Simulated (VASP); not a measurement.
# K2RbRhF6 (Fm-3m) in VASP: single point with r2SCAN

Aim: the single point of K2RbRhF6 with r2SCAN.

Everything below comes from runs of VASP 6.6.1. Logs are shortened: lines on timing, memory, paths and dates and some standing lists are left out, and cuts for length are marked.

### 1 The cell of the first run

It takes space group Fm-3m (No. 225, cubic). Conventional cell: a = 9.241 Å, b = 9.241 Å, c = 9.241 Å, α = 90.00°, β = 90.00°, γ = 90.00°. Within 4.3 Å of K (site symmetry -43m) lie 12 F at 3.28 Å and 4 Rb at 4.00 Å and 4 Rh at 4.00 Å. Within 3.4 Å of Rb (site symmetry m-3m) lie 6 F at 2.61 Å. Rh (site symmetry m-3m) has 6 F at 2.01 Å within 2.7 Å. Within 2.7 Å of F (site symmetry 4mm) lie 1 Rh at 2.01 Å and 1 Rb at 2.61 Å.

### 2 Single point, r2SCAN

POSCAR

```
K2RbRhF6
1.0
    0.0000000000      4.6204250000      4.6204250000
    4.6204250000      0.0000000000      4.6204250000
    4.6204250000      4.6204250000      0.0000000000
K Rb Rh F
2 1 1 6
Direct
    0.7500000000      0.7500000000      0.7500000000
    0.2500000000      0.2500000000      0.2500000000
    0.5000000000      0.5000000000      0.5000000000
    0.0000000000      0.0000000000      0.0000000000
    0.7824360000      0.2175640000      0.2175640000
    0.2175640000      0.2175640000      0.7824360000
    0.2175640000      0.7824360000      0.7824360000
    0.2175640000      0.7824360000      0.2175640000
    0.7824360000      0.2175640000      0.7824360000
    0.7824360000      0.7824360000      0.2175640000
```

INCAR.step1

```
ALGO     = Normal         # electronic algorithm
EDIFF    = 1E-5           # SCF threshold, eV
ENCUT    = 770            # plane-wave cutoff, eV
GGA      = PE             # functional
GGA_COMPAT= F            
ISMEAR   = -1             # smearing method
LASPH    = T              # aspherical terms in the spheres
LCHARG   = F              # write CHGCAR
LREAL    = F              # projectors in reciprocal space
LWAVE    = T              # write WAVECAR
NBANDS   = 54             # bands
NELM     = 120            # most SCF steps
PREC     = Accurate       # precision mode
SIGMA    = 0.1            # smearing width, eV
```

INCAR.step2

```
ALGO     = Normal         # electronic algorithm
EDIFF    = 1E-6           # SCF threshold, eV
ENCUT    = 770            # plane-wave cutoff, eV
GGA_COMPAT= F            
ISIF     = 2              # what is computed and relaxed
ISMEAR   = -1             # smearing method
ISTART   = 1            
LASPH    = T              # aspherical terms in the spheres
LCHARG   = F              # write CHGCAR
LMIXTAU  = T            
LREAL    = F              # projectors in reciprocal space
LWAVE    = F              # write WAVECAR
METAGGA  = R2SCAN         # meta-GGA
NBANDS   = 54             # bands
NELM     = 120            # most SCF steps
PREC     = Accurate       # precision mode
SIGMA    = 0.1            # smearing width, eV
```

KPOINTS

```
k-points
0
Gamma
  5 5 5
```

Potentials or basis: VASP PAW PBE potentials, release 64 (K_sv, Rb_sv, Rh_sv_GW, F).

Started as:

```bash
cat potpaw_PBE.64/K_sv/POTCAR potpaw_PBE.64/Rb_sv/POTCAR potpaw_PBE.64/Rh_sv_GW/POTCAR potpaw_PBE.64/F/POTCAR > POTCAR
cp INCAR.step1 INCAR
mpirun -np 1 vasp_std > vasp.out
cp INCAR.step2 INCAR
mpirun -np 1 vasp_std > vasp.out
```

OUTCAR:

```text
EDIFF = 1E-6
   ENCUT = 770
   ISIF = 2
   ISMEAR = -1
   ISTART = 1
   LASPH = T
   LREAL = F
   METAGGA = R2SCAN
   NELM = 120
   PREC = Accurate

 ion  position               nearest neighbor table
   1  0.750  0.750  0.750-   3 4.00   3 4.00   3 4.00   3 4.00
   2  0.250  0.250  0.250-   3 4.00   3 4.00   3 4.00   3 4.00
   3  0.500  0.500  0.500-   5 2.61   6 2.61   7 2.61   8 2.61   9 2.61  10 2.61   2 4.00   2 4.00
                             1 4.00   2 4.00   2 4.00   1 4.00   1 4.00   1 4.00
   4  0.000  0.000  0.000-   5 2.01   6 2.01   7 2.01   8 2.01   9 2.01  10 2.01
   5  0.782  0.218  0.218-   4 2.01   3 2.61
   6  0.218  0.218  0.782-   4 2.01   3 2.61
   7  0.218  0.782  0.782-   4 2.01   3 2.61
   8  0.218  0.782  0.218-   4 2.01   3 2.61
   9  0.782  0.218  0.782-   4 2.01   3 2.61
  10  0.782  0.782  0.218-   4 2.01   3 2.61

  LATTYP: Found a face centered cubic cell.
 ALAT       =     9.2408500000

  Lattice vectors:

 A1 = (   0.0000000000,   4.6204250000,   4.6204250000)
 A2 = (   4.6204250000,   0.0000000000,   4.6204250000)
 A3 = (   4.6204250000,   4.6204250000,   0.0000000000)

Analysis of symmetry for initial positions (statically):
=====================================================================
 Subroutine PRICEL returns:
 Original cell was already a primitive cell.

 Routine SETGRP: Setting up the symmetry group for a
 face centered cubic supercell.

 Subroutine GETGRP returns: Found 48 space group operations
 (whereof 48 operations were pure point group operations)
 out of a pool of 48 trial point group operations.

The static configuration has the point symmetry O_h .

Analysis of symmetry for dynamics (positions and initial velocities):
=====================================================================
 Subroutine PRICEL returns:
 Original cell was already a primitive cell.

 Routine SETGRP: Setting up the symmetry group for a
 face centered cubic supercell.

 Subroutine GETGRP returns: Found 48 space group operations
 (whereof 48 operations were pure point group operations)
 out of a pool of 48 trial point group operations.

The dynamic configuration has the point symmetry O_h .

 Subroutine INISYM returns: Found 48 space group operations
 (whereof 48 operations are pure point group operations),
 and found     1 'primitive' translations

----------------------------------------------------------------------------------------

                                     Primitive cell

  volume of cell :     197.2767

  direct lattice vectors                    reciprocal lattice vectors
     0.000000000  4.620425000  4.620425000    -0.108215153  0.108215153  0.108215153
     4.620425000  0.000000000  4.620425000     0.108215153 -0.108215153  0.108215153
     4.620425000  4.620425000  0.000000000     0.108215153  0.108215153 -0.108215153

  length of vectors
     6.534267699  6.534267699  6.534267699     0.187434144  0.187434144  0.187434144

  position of ions in fractional coordinates (direct lattice)
     0.750000000  0.750000000  0.750000000
     0.250000000  0.250000000  0.250000000
     0.500000000  0.500000000  0.500000000
     0.000000000  0.000000000  0.000000000
     0.782436000  0.217564000  0.217564000
     0.217564000  0.217564000  0.782436000
     0.217564000  0.782436000  0.782436000
     0.217564000  0.782436000  0.217564000
     0.782436000  0.217564000  0.782436000
     0.782436000  0.782436000  0.217564000

  ion indices of the primitive-cell ions
   primitive index   ion index
                 1           1
                 2           2
                 3           3
                 4           4
                 5           5
                 6           6
                 7           7
                 8           8
                 9           9
                10          10

----------------------------------------------------------------------------------------

 KPOINTS: k-points

Automatic generation of k-mesh.
 Grid dimensions read from file:
 generate k-points for:    5    5    5

 Generating k-lattice:

  Cartesian coordinates                     Fractional coordinates (reciprocal lattice)
    -0.021643031  0.021643031  0.021643031     0.200000000  0.000000000  0.000000000
     0.021643031 -0.021643031  0.021643031     0.000000000  0.200000000  0.000000000
     0.021643031  0.021643031 -0.021643031     0.000000000  0.000000000  0.200000000

  Length of vectors
     0.037486829  0.037486829  0.037486829

  Shift w.r.t. Gamma in fractional coordinates (k-lattice)
     0.000000000  0.000000000  0.000000000

 Subroutine IBZKPT returns following result:
 ===========================================

 Found     10 irreducible k-points:

 Following reciprocal coordinates:
            Coordinates               Weight
  0.000000  0.000000  0.000000      1.000000
  0.200000  0.000000  0.000000      8.000000
  0.400000  0.000000  0.000000      8.000000
  0.200000  0.200000  0.000000      6.000000
  0.400000  0.200000  0.000000     24.000000
 -0.400000  0.200000  0.000000     24.000000
 -0.200000  0.200000  0.000000     12.000000
  0.400000  0.400000  0.000000      6.000000
 -0.400000  0.400000  0.000000     12.000000
 -0.400000  0.400000  0.200000     24.000000
   k-points           NKPTS =     10   k-points in BZ     NKDIM =     10   number of bands    NBANDS=     54
   number of dos      NEDOS =    301   number of ions     NIONS =     10
   total plane-waves  NPLWV = 216000
   dimension x,y,z NGX =    60 NGY =   60 NGZ =   60
   dimension x,y,z NGXF=   120 NGYF=  120 NGZF=  120
   ions per type =               2   1   1   6
   NGX,Y,Z   is equivalent  to a cutoff of  15.27, 15.27, 15.27 a.u.
   NGXF,Y,Z  is equivalent  to a cutoff of  30.53, 30.53, 30.53 a.u.
 SYSTEM =  unknown system
   PREC   = accura    normal or accurate (medium, high low for compatibility)
   ISTART =      1    job   : 0-new  1-cont  2-samecut
   ICHARG =      0    charge: 1-file 2-atom 10-const
   ISPIN  =      1    spin polarized calculation?
   LNONCOLLINEAR =      F non collinear calculations
   LSORBIT =      F    spin-orbit coupling
   LASPH  =      T    aspherical Exc in radial PAW
   ENCUT  =  770.0 eV  56.59 Ry    7.52 a.u.  14.78 14.78 14.78*2*pi/ulx,y,z
   NELM   =    120;   NELMIN=  2; NELMDL=  0     # of ELM steps
   EDIFF  = 0.1E-05   stopping-criterion for ELM
   LREAL  =      F    real-space projection
   EDIFFG = 0.1E-04   stopping-criterion for IOM
   NSW    =      0    number of steps for IOM
   IBRION =     -1    ionic relax: 0-MD 1-quasi-New 2-CG
   NFREE  =      0    steps in history (QN), initial steepest desc. (CG)
   ISIF   =      2    stress and relaxation
   ISYM   =      2    0-nonsym 1-usesym 2-fastsym
   POTIM  = 0.5000    time-step for ionic-motion
   TEBEG  =    0.0;   TEEND  =   0.0 temperature during run
   PSTRESS=    0.0 pullay stress
   NELECT =      86.0000    total number of electrons
   NUPDOWN=      -1.0000    fix difference up-down
   EMIN   =  10.00;   EMAX   =-10.00  energy-range for DOS
   EFERMI =   0.00;   METHOD = LEGACY
   ISMEAR =    -1;   SIGMA  =   0.10  broadening in eV -4-tet -1-fermi 0-gaus
   EFERMI_NEDOS =   21; number of points for ismear=-14 and -15
   IALGO  =     38    algorithm
   IMIX   =      4    mixing-type and parameters
     AMIX     =   0.40;   BMIX     =  1.00
     AMIX_MAG =   1.60;   BMIX_MAG =  1.00
  volume/ion in A,a.u.               =      19.73       133.13
  Fermi-wavevector in a.u.,A,eV,Ry     =   1.241316  2.345747 20.964750  1.540866
  Thomas-Fermi vector in A             =   2.375719
   LORBIT       =      0    0 simple, 1 ext, 2 COOP (PROOUT), +10 PAW based schemes
   METAGGA = R2SCAN    functional components
   LHFCALC =     F    Hartree Fock is set to
   AEXX    =    0.0000 exact exchange contribution
   IVDW    =     0    specifies the selected vdW correction
   LEPSILON=     F    determine dielectric tensor
   LRPA    =     F    only Hartree local field effects (RPA)
 non-spin polarized calculation
  energy-cutoff  :      770.00
  volume of cell :      197.28
 maximum number of plane-waves:      9588
   NGX = 29   NGY = 29   NGZ = 29

 number of electron      86.0000007 magnetization

 Free energy of the ion-electron system (eV)
  ---------------------------------------------------
  ext. energy  EPLUGINS =         0.00000000
  ---------------------------------------------------
  free energy    TOTEN  =       -93.20938123 eV

  energy without entropy =      -93.20937122  energy(sigma->0) =      -93.20937623

 E-fermi :   0.8368     XC(G=0):  -8.6013

 val. band max:       -0.5625719250   @ k =  -0.4000   0.4000   0.0000
 cond. band min:       2.1400373395   @ k =  -0.4000   0.4000   0.0000
 fundamental gap:      2.7026092645
 Fermi energy:         0.8368466061

 k-point     1 :       0.0000    0.0000    0.0000
  band No.  band energies     occupation
      1     -80.9170      2.00000
      2     -47.9749      2.00000
      3     -47.9749      2.00000
      4     -47.9749      2.00000
      5     -31.3012      2.00000
      6     -31.2960      2.00000
[... 46 lines left out ...]
     53       7.3416      0.00000
     54       7.3416      0.00000

 k-point     2 :       0.2000    0.0000    0.0000
  band No.  band energies     occupation
      1     -80.9170      2.00000
      2     -47.9749      2.00000
      3     -47.9749      2.00000
      4     -47.9749      2.00000
      5     -31.3006      2.00000
      6     -31.2964      2.00000
[... 46 lines left out ...]
     53       7.3722      0.00000
     54       7.3722      0.00000
[... 397 lines left out ...]
     53       7.6990      0.00000
     54       7.7709      0.00000

 k-point    10 :      -0.4000    0.4000    0.2000
  band No.  band energies     occupation
      1     -80.9170      2.00000
      2     -47.9749      2.00000
      3     -47.9749      2.00000
      4     -47.9749      2.00000
      5     -31.2987      2.00000
      6     -31.2979      2.00000
[... 46 lines left out ...]
     53       7.8489      0.00000
     54       7.9456      0.00000

------------------------ aborting loop because EDIFF is reached ----------------------------------------

  FORCE on cell =-STRESS in cart. coord.  units (eV):
  Direction    XX          YY          ZZ          XY          YZ          ZX
  --------------------------------------------------------------------------------------
  -------------------------------------------------------------------------------------
  Total       -3.5409624     -3.5409624     -3.5409624     -0.0000000      0.0000000     -0.0000000
  in kB      -28.7578310    -28.7578310    -28.7578310     -0.0000000      0.0000000     -0.0000000
  external PRESSURE =     -28.7578310 kB  Pullay stress =       0.0000000 kB

 VOLUME and BASIS-vectors are now :
 -----------------------------------------------------------------------------
  energy-cutoff  :      770.00
  volume of cell :      197.28
      direct lattice vectors                 reciprocal lattice vectors
     0.000000000  4.620425000  4.620425000    -0.108215153  0.108215153  0.108215153
     4.620425000  0.000000000  4.620425000     0.108215153 -0.108215153  0.108215153
     4.620425000  4.620425000  0.000000000     0.108215153  0.108215153 -0.108215153

 POSITION                                       TOTAL-FORCE (eV/Angst)
 -----------------------------------------------------------------------------------
      6.93064      6.93064      6.93064         0.000000      0.000000      0.000000
      2.31021      2.31021      2.31021        -0.000000      0.000000      0.000000
      4.62043      4.62043      4.62043         0.000000      0.000000      0.000000
      0.00000      0.00000      0.00000         0.000000      0.000000      0.000000
      2.01048      4.62043      4.62043        -0.442261      0.000000      0.000000
      4.62043      4.62043      2.01048         0.000000      0.000000     -0.442261
      7.23037      4.62043      4.62043         0.442261      0.000000      0.000000
      4.62043      2.01048      4.62043         0.000000     -0.442261      0.000000
      4.62043      7.23037      4.62043         0.000000      0.442261      0.000000
      4.62043      4.62043      7.23037         0.000000      0.000000      0.442261
 -----------------------------------------------------------------------------------
    total drift:                                0.000000      0.000000      0.000000

  FREE ENERGIE OF THE ION-ELECTRON SYSTEM (eV)
  ---------------------------------------------------
  free  energy   TOTEN  =       -93.2093812294 eV

  energy  without entropy=      -93.2093712237  energy(sigma->0) =      -93.20937623
```

Run time: 8.3 min. Hardware: 1 thread of Intel Xeon Platinum 8488C (Sapphire Rapids), shared host; peak memory 0.66 GiB.

What came out:

* Free energy: -93.2094 eV
* Pressure: -2.9 GPa
* Largest force: 0.442 eV/Å
* Band gap on the k mesh: 2.70 eV

Forces on the atoms (eV/Å):
```
K    0.000  0.000  0.000
K    0.000  0.000  0.000
Rb   0.000  0.000  0.000
Rh   0.000  0.000  0.000
F   -0.442  0.000  0.000
F    0.000  0.000 -0.442
F    0.442  0.000  0.000
F    0.000 -0.442  0.000
F    0.000  0.442  0.000
F    0.000  0.000  0.442
```

Caveat: the PAW data sets were made with another functional, which shifts forces and pressure a little; an odd mesh through Γ misses points on the zone boundary, where band edges can lie.
